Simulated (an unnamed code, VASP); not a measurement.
# B2O3 (P3_121) in two plane-wave programs, part 2 of 2

Wanted: the spread between two codes on one cell, functional and k mesh. The cell is taken from a series of runs on this material, whose earlier steps may have relaxed, scaled, displaced or heated it; both programs get it as it stands.

VASP 6.6.1 and the unnamed code.

So far: Set-up; VASP: relaxation of cell and atoms, PBEsol.

### Step 3. The unnamed code: relaxation of cell and atoms, PBEsol

Level of this step: the unnamed code beside VASP: Kohn-Sham DFT, plane waves, PBEsol (unnamed code).

The unnamed code runs on its default PAW (the set named soft_2) files.

The same cell, functional, mesh and smearing now go to the unnamed code.

input.yaml

```yaml
crystal:
  lattice:
    - [4.3374172, 0.0, 0.0]
    - [-2.1687086, 3.7563135, 0.0]
    - [0.0, 0.0, 8.3090235]
  atoms:
    - { symbol: B, position: [0.76690554, 0.60403489, 0.77498759] }
    - { symbol: B, position: [0.83712935, 0.23309446, 0.44165426] }
    - { symbol: B, position: [0.39596511, 0.16287065, 0.10832092] }
    - { symbol: B, position: [0.23309446, 0.83712935, 0.55834574] }
    - { symbol: B, position: [0.60403489, 0.76690554, 0.22501241] }
    - { symbol: B, position: [0.16287065, 0.39596511, 0.89167908] }
    - { symbol: O, position: [0.1490958, 0.5501765, 0.46129556] }
    - { symbol: O, position: [0.4498235, 0.5989193, 0.79462889] }
    - { symbol: O, position: [0.4010807, 0.8509042, 0.12796223] }
    - { symbol: O, position: [0.0, 0.84426733, 0.66666667] }
    - { symbol: O, position: [0.84426733, 0.0, 0.33333333] }
    - { symbol: O, position: [0.15573267, 0.15573267, 0.0] }
    - { symbol: O, position: [0.5501765, 0.1490958, 0.53870444] }
    - { symbol: O, position: [0.5989193, 0.4498235, 0.20537111] }
    - { symbol: O, position: [0.8509042, 0.4010807, 0.87203777] }
basis:
  ecutwfc: 420
  xc_grid: 2
hamiltonian:
  xc: pbesol
kpoints:
  mp_grid: { grid: [7, 7, 4] }
scf:
  occupations: { method: fermi_dirac, width: 0.01 }
  max_iter: 150
output:
  forces: true
  stress: true
relax:
  f_tol: 0.01
  max_steps: 60
  cell: {}
checkpoint:
  write: "../pbesol.run"
  compress: false
  write_wavefunctions: false
  write_every: 100000
```

Launch:

```sh
$ dft run input.yaml --threads 1 --pin off --max-ram 2355MiB --backend cpu --events-out ev --progress --plain --runs-dir out
```

Numbers of over 12 decimals in the logs are rounded to 6 here.

Log:

```text
Engine: dft, aarch64-unknown-linux-gnu
Pseudopotentials: kind: paw
Pseudopotential: B, paw, valence charge 3, recommended cutoff 420 eV (normal), B.paw
Pseudopotential: O, paw, valence charge 6, recommended cutoff 420 eV (normal), O.paw
Functional definition: PBEsol
  exchange = pbesol_x
  correlation = pbesol_c
Crystal: 15 atoms, lattice volume = 135.376 Å³
Basis set: ecut = 420 eV, 2661 PW (Γ), exchange–correlation on 60×60×120 points (8 copies of the dense FFT grid, shifted against one another)
Bands: 51, of which v1, the nominal top of the filled ones, is band 36 counted from 1 (35 counted from 0)
Symmetry: 6 space group operations
Space group: P3121 (ITA 152), of the structure as read, at distance tolerance 5.1e-5 Å
k-points: 28 of 196 (time reversal used)
Non-local potential: B, projectors of the file, l = 0: 2, l = 1: 2, l = 2: 1
Non-local potential: O, projectors of the file, l = 0: 2, l = 1: 2, l = 2: 1
PAW form: soft (Blöchl's): semilocal exchange-correlation on the pseudo side does not see the compensation charge
PAW frozen core: B, regenerated for the run's functional, and the local potential with it (the file was generated under x = pbe(κ = 0.804, μ = 0.219515), c = pbe(β = 0.066725))
PAW frozen core: O, regenerated for the run's functional, and the local potential with it (the file was generated under x = pbe(κ = 0.804, μ = 0.219515), c = pbe(β = 0.066725))
PAW one-centre angular grid: B, 110 points (default); XC on 64 Gauss nodes
PAW one-centre angular grid: O, 110 points (default); XC on 64 Gauss nodes
Initial density: superposition of atomic densities (neutral atoms: chi_scale 0, normalization atom), corrected by the library's trained network
Initial wavefunctions: pseudopotential atomic-orbital guess
Functional: x = pbesol(κ = 0.804, μ = 0.123457), c = pbesol(β = 0.046)
SCF iter   1: F=—  HF=-5976.962742 eV  |F-HF|=—  |Δ(HF+E_count)|=         —  Δρ=1.38e-2  dr2=1.85e-1  ethr=1.77e-3  ⟨swp⟩=7.6  Hψ=6819  notcnv=0  defer=46
preconditioner: auto → Resta (q_TF=auto, 2.456 Å⁻¹)  ε∞=3.3  [insulator: Δε(μ)=6.251 eV  Ē_g=17.832 eV  σ=0.010 eV  W_gap=1.00  n_scr=36 (ndim 8)  ℏωp=27.1 eV  f_vac=0.032  D(μ)=0.00/eV (n_scr^D=0)  ε∞_Penn≈3.3]
SCF iter   2: F=—  HF=-5976.912434 eV  |F-HF|=—  |Δ(HF+E_count)|=   5.03e-2  Δρ=2.46e-3  dr2=3.98e-3  ethr=2.57e-4  ⟨swp⟩=2.9  Hψ=2695  notcnv=0  defer=193
SCF iter   3: F=—  HF=-5976.913614 eV  |F-HF|=—  |Δ(HF+E_count)|=   1.18e-3  Δρ=1.30e-3  dr2=1.31e-3  ethr=5.53e-6  ⟨swp⟩=2.5  Hψ=2390  notcnv=0  defer=193
SCF iter   4: F=—  HF=-5976.914049 eV  |F-HF|=—  |Δ(HF+E_count)|=   4.34e-4  Δρ=1.93e-4  dr2=3.66e-5  ethr=1.82e-6  ⟨swp⟩=3.0  Hψ=2469  notcnv=0  defer=193
SCF iter   5: F=—  HF=-5976.914038 eV  |F-HF|=—  |Δ(HF+E_count)|=   1.06e-5  Δρ=9.40e-5  dr2=7.62e-6  ethr=5.08e-8  ⟨swp⟩=2.0  Hψ=2085  notcnv=0  defer=193
SCF iter   6: F=—  HF=-5976.914041 eV  |F-HF|=—  |Δ(HF+E_count)|=   2.46e-6  Δρ=1.68e-5  dr2=2.41e-7  ethr=1.06e-8  ⟨swp⟩=2.0  Hψ=2038  notcnv=0  defer=193
SCF iter   7: F=-5976.914041 eV  HF=-5976.914041 eV  |F-HF|=2.42e-8  |Δ(HF+E_count)|=   4.89e-7  Δρ=4.82e-6  dr2=2.00e-8  ethr=1.39e-10  ⟨swp⟩=4.0  Hψ=4372  notcnv=0
SCF 1 converged in 7 iterations: F = -5976.914041 eV  dr2 = 2.00e-8
  greatest PAW one-centre occupation: 0.863 electrons in one spin orbital (limit 2), on the O atom at site 14 (counted from 0), in its partial waves of l = 0
relax step   1: F+E_penalty+E_count = -5976.91404110 eV  Δ(F+E_penalty+E_count) = +0.000e0 eV  max|allowed force component| = 1.400e-1 eV/Å  Δτ_max = 0.0000 Å  P = +1.708 GPa  Ω = 135.376 Å³  (7 SCF iters, dr2 threshold 1.00e-7 eV, accepted)
[...]
relax step   8: F+E_penalty+E_count = -5976.92289515 eV  Δ(F+E_penalty+E_count) = -1.410e-3 eV  max|allowed force component| = 1.678e-3 eV/Å  Δτ_max = 0.0000 Å  P = +0.025 GPa  Ω = 136.981 Å³  stress off target by 5.45e-2 GPa  SCF on the basis re-selected at this cell (its energy is not comparable with the rows above)  (4 SCF iters)
[...]
relax step   9: F+E_penalty+E_count = -5976.92221600 eV  Δ(F+E_penalty+E_count) = +6.792e-4 eV  max|allowed force component| = 2.883e-4 eV/Å  Δτ_max = 0.0012 Å  P = +0.002 GPa  Ω = 137.105 Å³  energy of the carried Pulay correction = -7.011e-4 eV  (6 SCF iters, dr2 threshold 7.43e-9 eV, accepted)
[...]
relax step  10: F+E_penalty+E_count = -5976.92298798 eV  Δ(F+E_penalty+E_count) = -7.720e-4 eV  max|allowed force component| = 3.051e-4 eV/Å  Δτ_max = 0.0000 Å  P = +0.005 GPa  Ω = 137.105 Å³  stress off target by 1.41e-2 GPa  SCF on the basis re-selected at this cell (its energy is not comparable with the rows above)  (4 SCF iters)
basis re-selected at this cell: Δ(F+E_penalty+E_count) = -7.720e-4 eV, ΔP = +0.003 GPa vs the last step (what re-selecting the basis moved, of the pressure what is left beyond the Pulay correction that the steps carried, after the strain that the cell walked since its last selection, with what the two solves' SCF thresholds leave and, on support functions, any second-order correction that the steps lacked; it is no m [...]
SCF converged after 4 iterations
Free energy (F): -5976.922988 eV
Harris-Foulkes:  -5976.922988 eV  (|F-HF|=7.28e-12)
Internal energy: -5976.922988 eV  (E = F + TS)
E sigma→0 (E₀):  -5976.922988 eV
Fermi energy:    5.736733 eV
--- Per-component energies (eV) ---
  E_band       = -323.165592
  E_kinetic    = 1879.135028
  E_local      = -4079.863394  (includes V_loc(G=0)·N_el)
  E_nonlocal   = 509.128566
  E_hartree    = 1388.428873
  E_xc         = -839.581330
  E_vxc        = -1059.261111  (∫ρ·V_xc dr)
  E_paw        = -1833.912524  (= ΣΔE_a)
  E_vpaw       = -349.185451  (= ΣTr[D̂ρ^β])
  E_aug_tail   = 0.022955  (compensation charges beyond the density's cutoff)
  E_ewald      = -3000.687021
  E_core_change = 0.405857  (= ΣΔE_core)
  E_smearing   = -0.000000  (= −TS)
  E_closure    = -0.000000  (closes the sum)
  Σ components = -5976.922988   (vs F -5976.922988, Δ=0.00e0)
--- Forces (eV/Å), atoms counted from 1 ---
  atom   1  B      0.00004703     0.00000613     0.00012039
  atom   2  B     -0.00001820    -0.00004379     0.00012039
  atom   3  B     -0.00002883     0.00003766     0.00012039
  atom   4  B     -0.00002883    -0.00003766    -0.00012039
  atom   5  B     -0.00001820     0.00004379    -0.00012039
  atom   6  B      0.00004703    -0.00000613    -0.00012039
  atom   7  O     -0.00004924    -0.00030513    -0.00004282
  atom   8  O      0.00028887     0.00010992    -0.00004282
  atom   9  O     -0.00023963     0.00019521    -0.00004282
  atom  10  O     -0.00012136     0.00021020     0.00000000
  atom  11  O      0.00024271    -0.00000000     0.00000000
  atom  12  O     -0.00012136    -0.00021020     0.00000000
  atom  13  O     -0.00023963    -0.00019521     0.00004282
  atom  14  O     -0.00004924     0.00030513     0.00004282
  atom  15  O      0.00028887    -0.00010992     0.00004282
  max |Σ_I F_I| component: 3.76e-17 eV/Å
--- Stress (GPa, compression-positive) ---
        0.000053       0.000000      -0.000000
        0.000000       0.000053       0.000000
       -0.000000       0.000000       0.014072
  P = ⅓ Tr σ = 0.0047 GPa (0.047 kbar)
--- Relaxed structure (7 steps of the walk, 7 accepted, 3 SCFs on fresh bases) ---
  F+E_penalty+E_count = -5976.92298798 eV   max|allowed force component| = 3.051e-4 eV/Å   (the final SCF, on the basis selected at the relaxed cell)
  cell:  # Å, volume = 137.1048 Å³
    - [4.349017, 8.585262328091748e-19, -1.183375329920211e-18]
    - [-2.174508, 3.766359, 1.701294748354498e-19]
    - [-2.266946652510999e-18, -9.324932321943533e-19, 8.370280]
  atoms:
    - { symbol: B, position: [0.767671, 0.601535, 0.774790] }
    - { symbol: B, position: [0.833864, 0.232329, 0.441457] }
    - { symbol: B, position: [0.398465, 0.166136, 0.108123] }
    - { symbol: B, position: [0.232329, 0.833864, 0.558543] }
    - { symbol: B, position: [0.601535, 0.767671, 0.225210] }
    - { symbol: B, position: [0.166136, 0.398465, 0.891877] }
    - { symbol: O, position: [0.146964, 0.549147, 0.460260] }
    - { symbol: O, position: [0.450853, 0.597817, 0.793593] }
    - { symbol: O, position: [0.402183, 0.853036, 0.126927] }
    - { symbol: O, position: [-5.508111962665845e-17, 0.840813, 0.666667] }
    - { symbol: O, position: [0.840813, -1.9718199890318422e-19, 0.333333] }
    - { symbol: O, position: [0.159187, 0.159187, 0] }
    - { symbol: O, position: [0.549147, 0.146964, 0.539740] }
    - { symbol: O, position: [0.597817, 0.450853, 0.206407] }
    - { symbol: O, position: [0.853036, 0.402183, 0.873073] }
```

Wall time 2.7 min (1 thread of Arm Neoverse V2, shared host); peak memory 0.41 GiB.

### Step 4. Comparison

Known differences besides the potentials themselves: the cutoff is 420 eV in the unnamed code and 600 eV in VASP; the unnamed code makes its cores anew for this functional, VASP keeps those of its PBE data sets; the unnamed code adds a Pulay correction to the stress that steers its cell, VASP none. Total energies have different zeros and are not compared.

Both answers:

| quantity | unnamed code | VASP | difference |
| --- | --- | --- | --- |
| volume (Å³) | 137.10 | 135.79 | +0.97 % |
| edge a after relaxation, in the typed setting (Å) | 4.349 | 4.345 | +0.10 % |
| edge c after relaxation, in the typed setting (Å) | 8.370 | 8.306 | +0.78 % |

### Step 5. Outcome

```json
{
  "difference in volume (relaxation of cell and atoms, PBEsol)": "0.97 %"
}
```

**Reading.** The difference in volume is 0.97 % (relaxation of cell and atoms, PBEsol), within the 1.2 % picked in this series as the mark of a large difference, as far as the stopping tolerances let one tell. Such differences can come from data sets, numerical settings and the points named under the comparisons, not from the functional's error against experiment.

[Lines on the potential files, build, host, timing and source positions are cut from VASP's logs without a mark.]

[Logs are printed without paths, hosts, clocks, repeated set-up lines and the standing remarks that a program may print on its own settings, such as how far it seeks lower states.]

[Hosts, paths, dates, database ids (printed as entryN), source tags and the programs' standing remarks are cut or masked in the printed files.]

[VASP runs that did not converge can be left out without a line of their own.]
